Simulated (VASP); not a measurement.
# Bi2Se3 (Paraguanajuatite): what each functional gives, and what it costs, part 4 of 5

How does the gap of Bi2Se3 (Paraguanajuatite) depend on the functional? LASPH is on for some levels and off for others; the table marks which. The start is a cell from a database of measured crystal structures.

VASP 6.6.1, plane waves and PAW; the level of theory is named at each step.

So far, least gap on mesh and path (eV): step 2 (bands, level LDA) 0.104; step 4 (bands, level PBE) 0.226; step 5 (bands, level r2SCAN) 0.490; step 6 (bands, level TB-mBJ) 0.846; step 7 (bands, level TPSS) 0.274.

## 8. Bands with AM05

This step: AM05; plane waves and PAW (Bi_d, Se) (VASP 6.6.1).

AM05 is built from the electron gas and the surface model, and does well on lattice constants.

INCAR reads:

```
SYSTEM = Bi2Se3
PREC = Accurate
ENCUT = 400
EDIFF = 1E-06
NELM = 100
ISMEAR = 0
SIGMA = 0.02
LREAL = .FALSE.
ALGO = Normal
GGA = AM
NBANDS = 39
LORBIT = 11
LWAVE = .FALSE.
LCHARG = .FALSE.
KPAR = 8
```

POSCAR reads:

```
Bi2Se3
1.0
    2.0715000000      1.1959810826      9.5453333333
   -2.0715000000      1.1959810826      9.5453333333
    0.0000000000     -2.3919621653      9.5453333333
Bi Se
2 3
Direct
    0.4008000000      0.4008000000      0.4008000000
    0.5992000000      0.5992000000      0.5992000000
    0.0000000000      0.0000000000      0.0000000000
    0.2117000000      0.2117000000      0.2117000000
    0.7883000000      0.7883000000      0.7883000000
```

KPOINTS reads:

```
Automatic mesh
0
Gamma
4 4 4
0 0 0
```

KPOINTS_OPT reads:

```
Line mode
16
Line-mode
Reciprocal
  0.00000000   0.00000000   0.00000000 GAMMA
  0.50000000   0.00000000   0.00000000 L

  0.50000000   0.00000000   0.00000000 L
  0.50000000   0.17713253  -0.17713253 B1

  0.82286747   0.50000000   0.17713253 B
  0.50000000   0.50000000   0.50000000 Z

  0.50000000   0.50000000   0.50000000 Z
  0.00000000   0.00000000   0.00000000 GAMMA

  0.00000000   0.00000000   0.00000000 GAMMA
  0.33856627   0.00000000  -0.33856627 X

  0.66143373   0.33856627   0.00000000 Q
  0.50000000   0.50000000   0.00000000 F

  0.50000000   0.50000000   0.00000000 F
  0.66143373   0.66143373   0.17713253 P1

  0.66143373   0.66143373   0.17713253 P1
  0.50000000   0.50000000   0.50000000 Z

  0.50000000   0.00000000   0.00000000 L
  0.82286747   0.33856627   0.33856627 P
```

Potentials, in the order of the species: Bi_d and Se (PBE family, release 64).

On the command line:

```console
mpirun -np 8 vasp_std
```

The log of the run:

```text
[... set-up lines as in an earlier step ...]
 entering main loop
       N       E                     dE             d eps       ncg     rms          rms(c)
DAV:   1     0.427277736221E+03    0.42728E+03   -0.19133E+04  1014   0.106E+03
DAV:   2     0.286161995419E+02   -0.39866E+03   -0.37489E+03  1069   0.314E+02
DAV:   3    -0.193653383002E+02   -0.47982E+02   -0.46487E+02  1213   0.121E+02
DAV:   4    -0.213285450979E+02   -0.19632E+01   -0.19510E+01  1189   0.271E+01
[...]
DAV:  12    -0.206767633603E+02   -0.28610E-04   -0.41132E-05  1089   0.267E-02    0.584E-03
DAV:  13    -0.206767648284E+02   -0.14682E-05   -0.30290E-06  1127   0.950E-03    0.319E-03
DAV:  14    -0.206767652212E+02   -0.39279E-06   -0.79088E-07   889   0.400E-03
   1 F= -.20676765E+02 E0= -.20676765E+02  d E =-.139983E-13
 Start KPOINTS_OPT (optional k-point list driver)
k-point batch [1-13\144]
       N       E                     dE             ncg
DAV:   1     0.895209814806E+03   -0.50183E+04     1014
DAV:   2    -0.431473919252E+04   -0.52099E+04     1036
DAV:   3    -0.496576058902E+04   -0.65102E+03     1239
DAV:   4    -0.499291460258E+04   -0.27154E+02     1204
DAV:   5    -0.499386663403E+04   -0.95203E+00     1400
DAV:   6    -0.499388163416E+04   -0.15000E-01     1372
DAV:   7    -0.499388195380E+04   -0.31964E-03     1414
DAV:   8    -0.499388195881E+04   -0.50026E-05     1292
DAV:   9    -0.499388195894E+04   -0.13277E-06      697
[...]
k-point batch [144-144\144]
       N       E                     dE             ncg
DAV:   1     0.151456092288E+05   -0.12496E+04       78
DAV:   2     0.147543785372E+05   -0.39123E+03       78
DAV:   3     0.147084971576E+05   -0.45881E+02      100
DAV:   4     0.147067341653E+05   -0.17630E+01       92
DAV:   5     0.147066608491E+05   -0.73316E-01      116
DAV:   6     0.147066594375E+05   -0.14115E-02      100
DAV:   7     0.147066594131E+05   -0.24461E-04      116
DAV:   8     0.147066594125E+05   -0.54873E-06      100
```

Run time: 2.2 min. Hardware: 8 MPI ranks of Intel Xeon 6975P-C (Granite Rapids), shared host; peak memory 4.2 GiB; 18 min of CPU time.

OUTCAR, selected parts (step 8):

```text
  Total       -0.0347370     -0.0347370     -0.0549298      0.0000000      0.0000000      0.0000000
  in kB       -0.3922394     -0.3922394     -0.6202501      0.0000000      0.0000000      0.0000000
  external PRESSURE =      -0.4682430 kB  Pullay stress =       0.0000000 kB

 POSITION                                       TOTAL-FORCE (eV/Angst)
 -----------------------------------------------------------------------------------
      0.00000     -0.00000     11.47731         0.000000      0.000000     -0.170729
      0.00000     -0.00000     17.15869         0.000000     -0.000000      0.170729
      0.00000      0.00000      0.00000         0.000000      0.000000      0.000000
      0.00000     -0.00000      6.06224         0.000000     -0.000000      0.023996
      0.00000     -0.00000     22.57376         0.000000      0.000000     -0.023996
 -----------------------------------------------------------------------------------
    total drift:                               -0.000000     -0.000000      0.000000

  FREE ENERGIE OF THE ION-ELECTRON SYSTEM (eV)
  ---------------------------------------------------
  free  energy   TOTEN  =       -20.6767652212 eV

  energy  without entropy=      -20.6767652212  energy(sigma->0) =      -20.67676522

[... 2 parts as in an earlier step ...]

[... 1 further part left out ...]
[key lines of the parts left out:]
E-fermi :   4.9757
```

The electronic bands at the labelled points (eV, zero at the valence-band top; v1 is the highest filled band, c1 the lowest empty one):

```csv
point,v4,v3,v2,v1,c1,c2,c3,c4
Γ,-1.86,-1.19,-1.19,0.00,0.20,1.39,1.39,2.12
0.47 of the way,-1.72,-1.23,-1.12,-0.52,1.24,1.87,2.19,2.66
L,-3.00,-2.14,-1.21,-0.55,0.82,1.92,2.96,3.14
0.47 of the way,-2.45,-2.10,-1.73,-1.25,2.15,2.50,3.16,3.33
B1,-2.65,-1.87,-1.06,-0.69,1.64,2.22,2.85,3.78
jump to B,-2.65,-1.87,-1.06,-0.69,1.64,2.22,2.85,3.78
0.53 of the way,-1.79,-1.68,-1.11,-0.95,1.78,2.30,2.31,2.71
Z,-1.55,-1.35,-1.35,-0.45,0.61,1.70,1.70,2.05
0.53 of the way,-1.74,-1.25,-1.25,-0.25,0.44,1.50,1.50,2.09
Γ,-1.86,-1.19,-1.19,0.00,0.20,1.39,1.39,2.12
0.47 of the way,-2.49,-1.03,-0.60,-0.58,1.25,1.58,2.07,3.08
X,-3.00,-1.73,-1.21,-0.67,1.65,2.51,2.59,4.03
jump to Q,-3.00,-1.73,-1.21,-0.67,1.65,2.51,2.59,4.03
0.47 of the way,-3.14,-1.23,-0.75,-0.52,1.32,1.56,2.17,3.92
F,-1.89,-1.88,-1.61,-0.99,1.33,1.94,2.59,2.99
0.53 of the way,-2.17,-1.60,-1.58,-1.05,1.33,1.95,2.51,2.98
P1,-2.40,-1.49,-1.39,-1.13,1.30,2.02,2.35,2.97
0.47 of the way,-2.19,-1.45,-1.20,-0.47,1.07,1.96,2.47,2.88
Z,-1.55,-1.35,-1.35,-0.45,0.61,1.70,1.70,2.05
jump to L,-3.00,-2.14,-1.21,-0.55,0.82,1.92,2.96,3.14
0.47 of the way,-2.83,-1.83,-1.29,-0.77,1.01,2.03,2.62,3.03
P,-2.40,-1.49,-1.39,-1.13,1.30,2.02,2.35,2.97
```

Of the projections kept (Bi, Se), the largest for each band there; the rest of the weight can lie on other orbitals:

```csv
point,v4,v3,v2,v1,c1,c2,c3,c4
Γ,Se 0.72,Se 0.94,Se 0.94,Se 0.82,Bi 0.72,Bi 0.78,Bi 0.78,Bi 0.59
L,Se 0.69,Se 0.87,Se 0.94,Se 0.80,Bi 0.64,Bi 0.65,Se 0.60,Se 0.57
B1,Se 0.61,Se 0.87,Se 0.88,Se 0.80,Bi 0.52,Bi 0.60,Se 0.54,Bi 0.50
B,Se 0.61,Se 0.87,Se 0.88,Se 0.80,Bi 0.52,Bi 0.60,Se 0.54,Bi 0.50
Z,Se 0.66,Se 0.95,Se 0.95,Se 0.64,Se 0.57,Bi 0.71,Bi 0.71,Bi 0.64
Γ,Se 0.72,Se 0.94,Se 0.94,Se 0.82,Bi 0.72,Bi 0.78,Bi 0.78,Bi 0.59
```

The gap is 0.20 eV, direct at Γ. Against LDA that is +0.10 eV; the cost is about the same.

## 9. Starting orbitals for the hybrid

This step: PBE; plane waves and PAW (Bi_d, Se) (VASP 6.6.1).

A hybrid converges badly from random orbitals, so a cheap semilocal run writes a WAVECAR on the same mesh first.

INCAR reads:

```
SYSTEM = Bi2Se3
PREC = Accurate
ENCUT = 400
EDIFF = 1E-05
NELM = 100
ISMEAR = 0
SIGMA = 0.02
LREAL = .FALSE.
ALGO = Normal
GGA = PE
NBANDS = 30
LORBIT = 11
LWAVE = .TRUE.
LCHARG = .FALSE.
KPAR = 8
```

POSCAR is that of step 8.

KPOINTS is that of step 8.

On the command line:

```console
mpirun -np 8 vasp_std
```

The log of the run:

```text
[... set-up lines as in an earlier step ...]
 entering main loop
       N       E                     dE             d eps       ncg     rms          rms(c)
DAV:   1     0.426871725433E+03    0.42687E+03   -0.20158E+04   780   0.137E+03
DAV:   2     0.284604139811E+02   -0.39841E+03   -0.38436E+03   826   0.384E+02
DAV:   3    -0.189819495069E+02   -0.47442E+02   -0.45686E+02  1018   0.146E+02
DAV:   4    -0.208891233799E+02   -0.19072E+01   -0.18927E+01   900   0.306E+01
DAV:   5    -0.209538744300E+02   -0.64751E-01   -0.64709E-01  1060   0.566E+00    0.523E+00
DAV:   6    -0.201554766178E+02    0.79840E+00   -0.12274E+00   976   0.782E+00    0.327E+00
DAV:   7    -0.201599148431E+02   -0.44382E-02   -0.36790E-01   870   0.265E+00    0.169E+00
DAV:   8    -0.201672329978E+02   -0.73182E-02   -0.47967E-02   952   0.122E+00    0.565E-01
DAV:   9    -0.201678671342E+02   -0.63414E-03   -0.23014E-03  1042   0.476E-01    0.125E-01
DAV:  10    -0.201680352902E+02   -0.16816E-03   -0.12213E-03   858   0.183E-01    0.538E-02
DAV:  11    -0.201681027487E+02   -0.67459E-04   -0.17169E-04   818   0.863E-02    0.289E-02
DAV:  12    -0.201681301597E+02   -0.27411E-04   -0.47654E-05   730   0.383E-02    0.639E-03
DAV:  13    -0.201681315897E+02   -0.14300E-05   -0.31217E-06   432   0.150E-02
   1 F= -.20168132E+02 E0= -.20168132E+02  d E =-.128277E-16
 writing wavefunctions
```

It took 21 s on 8 MPI ranks; peak memory 4.2 GiB.

OUTCAR, selected parts (step 9):

```text
   k-points           NKPTS =     13   k-points in BZ     NKDIM =     13   number of bands    NBANDS=     30

   NELECT =      48.0000    total number of electrons

 E-fermi :   5.0714

 k-point     1 :       0.0000    0.0000    0.0000
  band No.  band energies     occupation
    ...
     20       3.0931      2.00000
     21       3.0931      2.00000
     22       3.7564      2.00000
     23       3.7564      2.00000
     24       4.9613      2.00000
     25       5.1873      0.00000
     26       6.3615      0.00000
     27       6.3615      0.00000
     28       7.0919      0.00000
     29       7.6836      0.00000
    ...

  Total        2.1664524      2.1664524      2.0493220      0.0000000     -0.0000000      0.0000000
  in kB       24.4629113     24.4629113     23.1403113      0.0000000     -0.0000000      0.0000000
  external PRESSURE =      24.0220446 kB  Pullay stress =       0.0000000 kB

 POSITION                                       TOTAL-FORCE (eV/Angst)
 -----------------------------------------------------------------------------------
      0.00000     -0.00000     11.47731         0.000000      0.000000     -0.195508
      0.00000     -0.00000     17.15869         0.000000     -0.000000      0.195508
      0.00000      0.00000      0.00000         0.000000     -0.000000      0.000000
      0.00000     -0.00000      6.06224         0.000000      0.000000     -0.159064
      0.00000     -0.00000     22.57376         0.000000     -0.000000      0.159064
 -----------------------------------------------------------------------------------
    total drift:                               -0.000000     -0.000000      0.000000

  FREE ENERGIE OF THE ION-ELECTRON SYSTEM (eV)
  ---------------------------------------------------
  free  energy   TOTEN  =       -20.1681315897 eV

  energy  without entropy=      -20.1681315897  energy(sigma->0) =      -20.16813159

[... 7 parts as in an earlier step ...]

[... 9 further parts left out ...]
```

The gap is read on the k-mesh alone, so it is an upper bound where the band edges lie off the mesh.

This step gave:

| Quantity | Value |
| --- | --- |
| SCF cycles | 13 |
| bands | 30 |
| free energy (TOTEN) | -20.17 eV |
| Fermi energy | 5.071 eV |
| pressure | 2.402 GPa |
| gap on the k-mesh | 0.2260 eV |
| least direct gap on the k-mesh | 0.2260 eV |

Force by atom:

```csv
atom,x (eV/Å),y (eV/Å),z (eV/Å),size
Bi1,0.000,0.000,-0.196,0.196
Bi2,0.000,0.000,0.196,0.196
Se3,0.000,0.000,0.000,0.000
Se4,0.000,0.000,-0.159,0.159
Se5,0.000,0.000,0.159,0.159
```

## 10. Bands with HSE06

This step: HSE06; plane waves and PAW (Bi_d, Se) (VASP 6.6.1).

HSE06 mixes in a quarter of exact exchange at short range, at far higher cost; in semiconductors this cures much of the gap error, while metals seldom gain.

INCAR reads:

```
SYSTEM = Bi2Se3
PREC = Accurate
ENCUT = 400
EDIFF = 1E-06
NELM = 100
ISMEAR = 0
SIGMA = 0.02
LREAL = .FALSE.
ALGO = Normal
LHFCALC = .TRUE.
AEXX = 0.25
GGA = PE
HFSCREEN = 0.2
LASPH = .TRUE.
NBANDS = 30
PRECFOCK = Fast
LORBIT = 11
LWAVE = .FALSE.
LCHARG = .FALSE.
KPAR = 8
```

POSCAR is that of step 9.

KPOINTS is that of step 9.

KPOINTS_OPT: that of step 8 with these lines changed.

```diff
@@ -1,3 +1,3 @@
 Line mode
-16
+6
 Line-mode
```

The WAVECAR or CHGCAR of an earlier step is read.

On the command line:

```console
mpirun -np 8 vasp_std
```

The log of the run:

```text
[banner, memory and clock lines left out]
running    8 mpi-ranks, on    1 nodes
[...]
[... a notice as in an earlier step ...]

 LDA part: xc-table for (Slater+PW92), standard interpolation
 found WAVECAR, reading the header
 POSCAR, INCAR and KPOINTS ok, starting setup
[...]
reading WAVECAR
 the WAVECAR file was read successfully
 initial charge from wavefunction
 entering main loop
       N       E                     dE             d eps       ncg     rms          rms(c)
DAV:   1    -0.244544462394E+02   -0.24454E+02   -0.10223E+00   786   0.823E+00    0.234E+00
DAV:   2    -0.244714402001E+02   -0.16994E-01   -0.99216E-02   872   0.159E+00    0.148E+00
DAV:   3    -0.244682813191E+02    0.31589E-02   -0.10191E-02  1152   0.583E-01    0.894E-01
DAV:   4    -0.244678859077E+02    0.39541E-03   -0.15297E-03   946   0.220E-01    0.518E-01
DAV:   5    -0.244676576523E+02    0.22826E-03   -0.29170E-04  1008   0.128E-01    0.288E-01
DAV:   6    -0.244675881037E+02    0.69549E-04   -0.16972E-04   898   0.690E-02    0.149E-01
DAV:   7    -0.244675660718E+02    0.22032E-04   -0.24448E-05   770   0.285E-02    0.785E-02
DAV:   8    -0.244675616217E+02    0.44501E-05   -0.10803E-05   766   0.181E-02    0.404E-02
DAV:   9    -0.244675619412E+02   -0.31942E-06   -0.24538E-06   694   0.108E-02
   1 F= -.24467562E+02 E0= -.24467562E+02  d E =-.408511E-25
 Start KPOINTS_OPT (optional k-point list driver)
k-point batch [1-13\54]
       N       E                     dE             ncg
DAV:   1     0.704045565983E+03   -0.12281E+05      788
DAV:   2    -0.522690915119E+04   -0.59310E+04      812
DAV:   3    -0.598523672604E+04   -0.75833E+03      966
DAV:   4    -0.604194121261E+04   -0.56704E+02      890
[...]
DAV:   8    -0.604380976749E+04   -0.44473E-04      940
DAV:   9    -0.604380976922E+04   -0.17341E-05      612
DAV:  10    -0.604380976935E+04   -0.12755E-06      552
[...]
k-point batch [40-52\54]
       N       E                     dE             ncg
DAV:   1     0.777761201208E+03   -0.11514E+05      780
DAV:   2    -0.519198878803E+04   -0.59697E+04      816
DAV:   3    -0.596479691234E+04   -0.77281E+03      968
DAV:   4    -0.602344485575E+04   -0.58648E+02      860
DAV:   5    -0.602543897482E+04   -0.19941E+01     1088
DAV:   6    -0.602551677201E+04   -0.77797E-01     1024
DAV:   7    -0.602551852630E+04   -0.17543E-02     1072
DAV:   8    -0.602551858070E+04   -0.54403E-04      876
DAV:   9    -0.602551858277E+04   -0.20689E-05      586
```

Wall time 81 min (8 MPI ranks).

The run was cut off at its time limit.

More ranks or a longer limit would be the way on.

(Part 4 of 5 ends here.)

[Lines on the potential files, build, host, timing and source positions are cut from VASP's logs without a mark.]

[Logs are printed without paths, hosts, clocks, repeated set-up lines and the standing remarks that a program may print on its own settings, such as how far it seeks lower states.]

[Hosts, paths, dates, database ids (printed as entryN), source tags and the programs' standing remarks are cut or masked in the printed files.]

[A measured line is paired with the nearest computed mode of its activity, which favours agreement.]

[In band tables of VASP the shares of atoms and orbitals are scaled to a sum of 1 inside the atoms' spheres.]
